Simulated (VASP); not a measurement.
# CsLiZnS2 (I-4m2) in VASP: notebook

Runs on CsLiZnS2. Level: r2SCAN+U. Tasks: single point.

Program: VASP 6.6.1. These are calculated values, not measurements. Logs are shortened: lines on timing, memory, paths and dates and some standing lists are left out, and cuts for length are marked.

## Step 1: The cell of the first run

Symmetry: I-4m2, No. 119, tetragonal system. The conventional cell has a = 4.085 Å, b = 4.085 Å, c = 14.285 Å, α = 90.00°, β = 90.00°, γ = 90.00°. Cs (site symmetry -4m2) has 10 S at 3.67 to 4.88 Å and 4 Cs at 4.09 Å and 4 Li at 4.11 Å and 4 Zn at 4.11 Å within 4.9 Å. Within 3.2 Å of Li (site symmetry -4m2) lie 4 S at 2.43 Å and 4 Zn at 2.89 Å. Zn (site symmetry -4m2) has 4 S at 2.43 Å and 4 Li at 2.89 Å within 3.2 Å. S (site symmetry 2mm) has 2 Zn at 2.43 Å and 2 Li at 2.43 Å within 3.2 Å.

## Step 2: Single point, r2SCAN+U

Contents of POSCAR:

```
CsLiZnS2
1.0
   -2.0426790000      2.0426790000      7.1427180000
    2.0426790000     -2.0426790000      7.1427180000
    2.0426790000      2.0426790000     -7.1427180000
Cs Li Zn S
1 1 1 2
Direct
    0.0000000000      0.0000000000      0.0000000000
    0.2500000000      0.7500000000      0.5000000000
    0.7500000000      0.2500000000      0.5000000000
    0.6582049998      0.6582049998      0.0000000000
    0.3417950002      0.3417950002      0.0000000000
```

Contents of INCAR.step1:

```
SYSTEM = CsLiZnS2
PREC = Accurate
ENCUT = 520
ISMEAR = 0
SIGMA = 0.01
LREAL = .FALSE.
LASPH = .TRUE.
NELM = 150
LDAU = .TRUE.
LDAUTYPE = 2
LDAUL = -1 -1 2 -1
LDAUU = 0 0 3 0
LDAUJ = 0 0 0 0
NBANDS = 26
GGA = PE
ALGO = Normal
EDIFF = 1E-4
LWAVE = .TRUE.
LCHARG = .FALSE.
```

Contents of INCAR.step2:

```
SYSTEM = CsLiZnS2
PREC = Accurate
ENCUT = 520
EDIFF = 1E-7
ISMEAR = 0
SIGMA = 0.01
LREAL = .FALSE.
LASPH = .TRUE.
NELM = 150
ALGO = Normal
ISIF = 2
LWAVE = .FALSE.
LCHARG = .FALSE.
LDAU = .TRUE.
LDAUTYPE = 2
LDAUL = -1 -1 2 -1
LDAUU = 0 0 3 0
LDAUJ = 0 0 0 0
LDAUPRINT = 1
METAGGA = R2SCAN
LMIXTAU = .TRUE.
NBANDS = 26
ISTART = 1
```

Contents of KPOINTS:

```
regular mesh
0
G
  6 6 6
  0 0 0
```

Potentials or basis: VASP PAW PBE potentials, release 64 (Cs_sv, Li_sv, Zn, S).

Started as:

```bash
cat potpaw_PBE.64/Cs_sv/POTCAR potpaw_PBE.64/Li_sv/POTCAR potpaw_PBE.64/Zn/POTCAR potpaw_PBE.64/S/POTCAR > POTCAR
cp INCAR.step1 INCAR
mpirun -np 1 vasp_std > vasp.out
cp INCAR.step2 INCAR
mpirun -np 1 vasp_std > vasp.out
```

OUTCAR:

```text
SYSTEM = CsLiZnS2
   PREC = Accurate
   ENCUT = 520
   EDIFF = 1E-7
   ISMEAR = 0
   LREAL = .FALSE.
   LASPH = .TRUE.
   NELM = 150
   ISIF = 2
   METAGGA = R2SCAN
   ISTART = 1

 ion  position               nearest neighbor table
   1  0.000  0.000  0.000-
   2  0.250  0.750  0.500-   5 2.43   4 2.43   5 2.43   4 2.43
   3  0.750  0.250  0.500-   5 2.43   4 2.43   5 2.43   4 2.43
   4  0.658  0.658  0.000-   2 2.43   3 2.43   2 2.43   3 2.43
   5  0.342  0.342  0.000-   2 2.43   3 2.43   2 2.43   3 2.43

  LATTYP: Found a body centered tetragonal cell.
 ALAT       =     4.0853580000
 C/A-ratio  =     3.4967403102

  Lattice vectors:

 A1 = (  -2.0426790000,   2.0426790000,   7.1427180000)
 A2 = (   2.0426790000,  -2.0426790000,   7.1427180000)
 A3 = (   2.0426790000,   2.0426790000,  -7.1427180000)

Analysis of symmetry for initial positions (statically):
=====================================================================
 Subroutine PRICEL returns:
 Original cell was already a primitive cell.

 Routine SETGRP: Setting up the symmetry group for a
 body centered tetragonal supercell.

 Subroutine GETGRP returns: Found  8 space group operations
 (whereof  8 operations were pure point group operations)
 out of a pool of 16 trial point group operations.

The static configuration has the point symmetry D_2d.

Analysis of symmetry for dynamics (positions and initial velocities):
=====================================================================
 Subroutine PRICEL returns:
 Original cell was already a primitive cell.

 Routine SETGRP: Setting up the symmetry group for a
 body centered tetragonal supercell.

 Subroutine GETGRP returns: Found  8 space group operations
 (whereof  8 operations were pure point group operations)
 out of a pool of 16 trial point group operations.

The dynamic configuration has the point symmetry D_2d.

 Subroutine INISYM returns: Found  8 space group operations
 (whereof  8 operations are pure point group operations),
 and found     1 'primitive' translations

----------------------------------------------------------------------------------------

                                     Primitive cell

  volume of cell :     119.2130

  direct lattice vectors                    reciprocal lattice vectors
    -2.042679000  2.042679000  7.142718000     0.000000000  0.244776590  0.070001364
     2.042679000 -2.042679000  7.142718000     0.244776590  0.000000000  0.070001364
     2.042679000  2.042679000 -7.142718000     0.244776590  0.244776590  0.000000000

  length of vectors
     7.704770952  7.704770952  7.704770952     0.254589414  0.254589414  0.346166373

  position of ions in fractional coordinates (direct lattice)
     0.000000000  0.000000000  0.000000000
     0.250000000  0.750000000  0.500000000
     0.750000000  0.250000000  0.500000000
     0.658205000  0.658205000  0.000000000
     0.341795000  0.341795000  0.000000000

  ion indices of the primitive-cell ions
   primitive index   ion index
                 1           1
                 2           2
                 3           3
                 4           4
                 5           5

----------------------------------------------------------------------------------------

 KPOINTS: regular mesh

Automatic generation of k-mesh.
 Grid dimensions read from file:
 generate k-points for:    6    6    6

[... 45 lines left out ...]
   k-points           NKPTS =     30   k-points in BZ     NKDIM =     30   number of bands    NBANDS=     26
   number of dos      NEDOS =    301   number of ions     NIONS =      5
   total plane-waves  NPLWV = 216000
   dimension x,y,z NGX =    60 NGY =   60 NGZ =   60
   dimension x,y,z NGXF=   120 NGYF=  120 NGZF=  120
   ions per type =               1   1   1   2
   NGX,Y,Z   is equivalent  to a cutoff of  12.95, 12.95, 12.95 a.u.
   NGXF,Y,Z  is equivalent  to a cutoff of  25.89, 25.89, 25.89 a.u.
 SYSTEM =  CsLiZnS2
   PREC   = accura    normal or accurate (medium, high low for compatibility)
   ISTART =      1    job   : 0-new  1-cont  2-samecut
   ICHARG =      0    charge: 1-file 2-atom 10-const
   ISPIN  =      1    spin polarized calculation?
   LNONCOLLINEAR =      F non collinear calculations
   LSORBIT =      F    spin-orbit coupling
   LASPH  =      T    aspherical Exc in radial PAW
   ENCUT  =  520.0 eV  38.22 Ry    6.18 a.u.  14.33 14.33 14.33*2*pi/ulx,y,z
   NELM   =    150;   NELMIN=  2; NELMDL=  0     # of ELM steps
   EDIFF  = 0.1E-06   stopping-criterion for ELM
   LREAL  =      F    real-space projection
   EDIFFG = 0.1E-05   stopping-criterion for IOM
   NSW    =      0    number of steps for IOM
   IBRION =     -1    ionic relax: 0-MD 1-quasi-New 2-CG
   NFREE  =      0    steps in history (QN), initial steepest desc. (CG)
   ISIF   =      2    stress and relaxation
   ISYM   =      2    0-nonsym 1-usesym 2-fastsym
   POTIM  = 0.5000    time-step for ionic-motion
   TEBEG  =    0.0;   TEEND  =   0.0 temperature during run
   PSTRESS=    0.0 pullay stress
   NELECT =      36.0000    total number of electrons
   NUPDOWN=      -1.0000    fix difference up-down
   EMIN   =  10.00;   EMAX   =-10.00  energy-range for DOS
   EFERMI =   0.00;   METHOD = LEGACY
   ISMEAR =     0;   SIGMA  =   0.01  broadening in eV -4-tet -1-fermi 0-gaus
   EFERMI_NEDOS =   21; number of points for ismear=-14 and -15
   IALGO  =     38    algorithm
   IMIX   =      4    mixing-type and parameters
     AMIX     =   0.40;   BMIX     =  1.00
     AMIX_MAG =   1.60;   BMIX_MAG =  1.00
  volume/ion in A,a.u.               =      23.84       160.90
  Fermi-wavevector in a.u.,A,eV,Ry     =   1.098334  2.075550 16.413218  1.206338
  Thomas-Fermi vector in A             =   2.234710
   LORBIT       =      0    0 simple, 1 ext, 2 COOP (PROOUT), +10 PAW based schemes
 LDA+U is selected, type is set to LDAUTYPE =  2
   angular momentum for each species LDAUL =    -1   -1    2   -1
   U (eV)           for each species LDAUU =   0.0  0.0  3.0  0.0
   J (eV)           for each species LDAUJ =   0.0  0.0  0.0  0.0
   METAGGA = R2SCAN    functional components
   LHFCALC =     F    Hartree Fock is set to
   AEXX    =    0.0000 exact exchange contribution
   IVDW    =     0    specifies the selected vdW correction
   LEPSILON=     F    determine dielectric tensor
   LRPA    =     F    only Hartree local field effects (RPA)
 non-spin polarized calculation
 Gauss-broadening in eV      SIGMA  =   0.01
  energy-cutoff  :      520.00
  volume of cell :      119.21
 maximum number of plane-waves:      3233
 NGX is ok and might be reduce to    60
   NGX = 29   NGY = 29   NGZ = 29

atom =   3  type =  3  l = 2

 onsite density matrix

spin component  1

  0.9838 -0.0000 -0.0000 -0.0000 -0.0000
 -0.0000  0.9898 -0.0000 -0.0000  0.0000
 -0.0000 -0.0000  0.9817 -0.0000 -0.0000
 -0.0000 -0.0000 -0.0000  0.9898 -0.0000
 -0.0000  0.0000 -0.0000 -0.0000  0.9931

spin component  2

  0.9838 -0.0000 -0.0000 -0.0000 -0.0000
 -0.0000  0.9898 -0.0000 -0.0000  0.0000
 -0.0000 -0.0000  0.9817 -0.0000 -0.0000
 -0.0000 -0.0000 -0.0000  0.9898 -0.0000
 -0.0000  0.0000 -0.0000 -0.0000  0.9931

 occupancies and eigenvectors

  o =  0.9817  v =  0.0000  0.0000  1.0000 -0.0000 -0.0000  0.0000  0.0000  0.0000  0.0000  0.0000      0.0000  0.0000  0.0000  0.0000  0.0000  0.0000  0.0000  0.0000  0.0000  0.0000
  o =  0.9817  v =  0.0000  0.0000  0.0000  0.0000  0.0000  0.0000  0.0000  1.0000 -0.0000 -0.0000      0.0000  0.0000  0.0000  0.0000  0.0000  0.0000  0.0000  0.0000  0.0000  0.0000
  o =  0.9838  v =  1.0000  0.0000  0.0000  0.0000  0.0000  0.0000  0.0000  0.0000  0.0000  0.0000      0.0000  0.0000  0.0000  0.0000  0.0000  0.0000  0.0000  0.0000  0.0000  0.0000
  o =  0.9838  v =  0.0000  0.0000  0.0000  0.0000  0.0000  1.0000  0.0000  0.0000  0.0000  0.0000      0.0000  0.0000  0.0000  0.0000  0.0000  0.0000  0.0000  0.0000  0.0000  0.0000
  o =  0.9898  v =  0.0000  0.2000 -0.0000 -0.9798  0.0000  0.0000  0.0000  0.0000  0.0000  0.0000      0.0000  0.0000  0.0000  0.0000  0.0000  0.0000  0.0000  0.0000  0.0000  0.0000
  o =  0.9898  v =  0.0000  0.0000  0.0000  0.0000  0.0000  0.0000  0.2000 -0.0000 -0.9798  0.0000      0.0000  0.0000  0.0000  0.0000  0.0000  0.0000  0.0000  0.0000  0.0000  0.0000
  o =  0.9898  v =  0.0000  0.0000  0.0000  0.0000  0.0000  0.0000  0.9798 -0.0000  0.2000 -0.0000      0.0000  0.0000  0.0000  0.0000  0.0000  0.0000  0.0000  0.0000  0.0000  0.0000
  o =  0.9898  v =  0.0000  0.9798 -0.0000  0.2000 -0.0000  0.0000  0.0000  0.0000  0.0000  0.0000      0.0000  0.0000  0.0000  0.0000  0.0000  0.0000  0.0000  0.0000  0.0000  0.0000
  o =  0.9931  v =  0.0000  0.0000  0.0000  0.0000  0.0000  0.0000  0.0000  0.0000  0.0000  1.0000      0.0000  0.0000  0.0000  0.0000  0.0000  0.0000  0.0000  0.0000  0.0000  0.0000
  o =  0.9931  v =  0.0000  0.0000  0.0000  0.0000  1.0000  0.0000  0.0000  0.0000  0.0000  0.0000      0.0000  0.0000  0.0000  0.0000  0.0000  0.0000  0.0000  0.0000  0.0000  0.0000

 number of electron      35.9999997 magnetization

 Free energy of the ion-electron system (eV)
  ---------------------------------------------------
  ext. energy  EPLUGINS =         0.00000000
  ---------------------------------------------------
  free energy    TOTEN  =       -58.80122951 eV

  energy without entropy =      -58.80122951  energy(sigma->0) =      -58.80122951

 E-fermi :   1.3650     XC(G=0):  -9.3025

 val. band max:        1.1856905539   @ k =   0.0000   0.0000   0.0000
 cond. band min:       4.3292118072   @ k =   0.0000   0.0000   0.0000
 fundamental gap:      3.1435212534
 Fermi energy:         1.3650258724

 k-point     1 :       0.0000    0.0000    0.0000
  band No.  band energies     occupation
      1     -44.2609      2.00000
      2     -20.1298      2.00000
      3     -10.7819      2.00000
      4     -10.2332      2.00000
      5      -6.5681      2.00000
      6      -6.2169      2.00000
[... 685 lines left out ...]
     25       8.9330      0.00000
     26       9.5596      0.00000

 [... further k-points ...]
[... 5 lines left out ...]
  --------------------------------------------------------------------------------------
  -------------------------------------------------------------------------------------
  Total       -1.1859644     -1.1859644     -1.0764038      0.0000000     -0.0000000      0.0000000
  in kB      -15.9389052    -15.9389052    -14.4664533      0.0000000     -0.0000000      0.0000000
  external PRESSURE =     -15.4480879 kB  Pullay stress =       0.0000000 kB

 VOLUME and BASIS-vectors are now :
 -----------------------------------------------------------------------------
  energy-cutoff  :      520.00
  volume of cell :      119.21
      direct lattice vectors                 reciprocal lattice vectors
    -2.042679000  2.042679000  7.142718000     0.000000000  0.244776590  0.070001364
     2.042679000 -2.042679000  7.142718000     0.244776590  0.000000000  0.070001364
     2.042679000  2.042679000 -7.142718000     0.244776590  0.244776590  0.000000000

 POSITION                                       TOTAL-FORCE (eV/Angst)
 -----------------------------------------------------------------------------------
      0.00000      0.00000      0.00000         0.000000      0.000000      0.000000
      2.04268     -0.00000      3.57136         0.000000      0.000000      0.000000
     -0.00000      2.04268      3.57136         0.000000      0.000000      0.000000
      0.00000      0.00000      9.40275        -0.000000     -0.000000      0.273987
      0.00000      0.00000      4.88269        -0.000000     -0.000000     -0.273987
 -----------------------------------------------------------------------------------
    total drift:                                0.000005     -0.000005      0.000000

  FREE ENERGIE OF THE ION-ELECTRON SYSTEM (eV)
  ---------------------------------------------------
  free  energy   TOTEN  =       -58.8012295128 eV

  energy  without entropy=      -58.8012295128  energy(sigma->0) =      -58.80122951
```

It took 13 min on 1 thread of Intel Xeon 6975P-C (Granite Rapids), shared host; peak memory 0.59 GiB.

Results:

- Free energy: -58.8012 eV
- Largest force: 0.274 eV/Å
- Band gap on the k mesh: 3.14 eV

Forces in eV/Å, atoms in the order of the input:
```
Cs   0.000  0.000  0.000
Li   0.000  0.000  0.000
Zn   0.000  0.000  0.000
S    0.000  0.000  0.274
S    0.000  0.000 -0.274
```

Levels at points of the mesh, in eV from the valence-band top:
| k point | band 16 | band 17 | band 18 | band 19 | band 20 | band 21 |
| --- | --- | --- | --- | --- | --- | --- |
| (0.00, 0.00, 0.00) | -0.05 | 0.00 | 0.00 | 3.14 | 4.33 | 4.94 |
| (0.50, 0.00, 0.00) | -0.70 | -0.56 | -0.41 | 3.91 | 5.25 | 6.59 |
| (0.50, 0.50, 0.00) | -1.69 | -1.39 | -1.20 | 4.17 | 5.23 | 5.78 |
| (0.50, 0.50, 0.50) | -0.78 | -0.11 | -0.11 | 3.56 | 3.74 | 5.13 |

Eigenvalues of the final occupation matrices:
```csv
site,spin,trace,eigenvalues
site 3 d,1,4.94,0.98 0.98 0.99 0.99 0.99
site 3 d,2,4.94,0.98 0.98 0.99 0.99 0.99
```

Caveat: the cutoff is under 1.25 times the usual one of these potentials, so pressure, stress and relaxed cells hold a basis-set (Pulay) error; the PAW data sets were made with another functional, which shifts forces and pressure a little; spin-orbit coupling is left out, which moves the levels of the heavy elements. A k mesh can miss the band edges.

## Step 3: Single point, r2SCAN+U

POSCAR is that of step 2.

Contents of INCAR.step1:

```
SYSTEM = CsLiZnS2
PREC = Accurate
ENCUT = 520
ISMEAR = 0
SIGMA = 0.01
LREAL = .False.
LASPH = .True.
NELM = 150
LDAU = .True.
LDAUTYPE = 2
LDAUL = -1 -1 2 -1
LDAUU = 0 0 4.5 0
LDAUJ = 0 0 0 0
NBANDS = 26
GGA = PE
ALGO = Normal
EDIFF = 1E-4
LWAVE = .True.
LCHARG = .False.
```

Contents of INCAR.step2:

```
SYSTEM = CsLiZnS2
PREC = Accurate
ENCUT = 520
EDIFF = 1E-7
ISMEAR = 0
SIGMA = 0.01
LREAL = .False.
LASPH = .True.
NELM = 150
ALGO = Normal
ISIF = 2
LWAVE = .False.
LCHARG = .True.
LDAU = .True.
LDAUTYPE = 2
LDAUL = -1 -1 2 -1
LDAUU = 0 0 4.5 0
LDAUJ = 0 0 0 0
LDAUPRINT = 1
METAGGA = R2SCAN
LMIXTAU = .True.
LELF = .True.
LVHAR = .True.
NBANDS = 26
ISTART = 1
```

Contents of KPOINTS:

```
regular mesh
0
Gamma
  6 6 6
  0 0 0
```

Potentials or basis: VASP PAW PBE potentials, release 64 (Cs_sv, Li_sv, Zn, S).

Started as:

```bash
cat potpaw_PBE.64/Cs_sv/POTCAR potpaw_PBE.64/Li_sv/POTCAR potpaw_PBE.64/Zn/POTCAR potpaw_PBE.64/S/POTCAR > POTCAR
cp INCAR.step1 INCAR
mpirun -np 1 vasp_std > vasp.out
cp INCAR.step2 INCAR
mpirun -np 1 vasp_std > vasp.out
```

Wall time 10 min (1 thread of Intel Xeon 6975P-C (Granite Rapids), shared host); peak memory 0.59 GiB.

It converged, with:

```
Free energy            : -58.7196 eV
Largest force          : 0.322 eV/Å
Band gap on the k mesh : 3.18 eV
```

Forces in eV/Å, atoms in the order of the input:
```
Cs   0.000  0.000  0.000
Li   0.000  0.000  0.000
Zn   0.000  0.000  0.000
S    0.000  0.000  0.322
S    0.000  0.000 -0.322
```

Levels at points of the mesh, in eV from the valence-band top:
```tsv
k point	band 15	band 16	band 17	band 18	band 19	band 20	band 21	band 22
(0.00, 0.00, 0.00)	-1.59	-0.06	0.00	0.00	3.18	4.37	4.96	5.45
(0.50, 0.00, 0.00)	-0.84	-0.68	-0.55	-0.39	3.96	5.27	6.61	6.68
(0.50, 0.50, 0.00)	-1.80	-1.69	-1.36	-1.18	4.18	5.26	5.78	6.45
(0.50, 0.50, 0.50)	-1.50	-0.79	-0.11	-0.11	3.58	3.77	5.16	5.94
```

Eigenvalues of the final occupation matrices:
| site | spin | trace | eigenvalues |
| --- | --- | --- | --- |
| site 3 d | 1 | 4.95 | 0.98 0.99 0.99 0.99 1.00 |
| site 3 d | 2 | 4.95 | 0.98 0.99 0.99 0.99 1.00 |

Caveat: the cutoff is under 1.25 times the usual one of these potentials, so pressure, stress and relaxed cells hold a basis-set (Pulay) error; the PAW data sets were made with another functional, which shifts forces and pressure a little; spin-orbit coupling is left out, which moves the levels of the heavy elements.
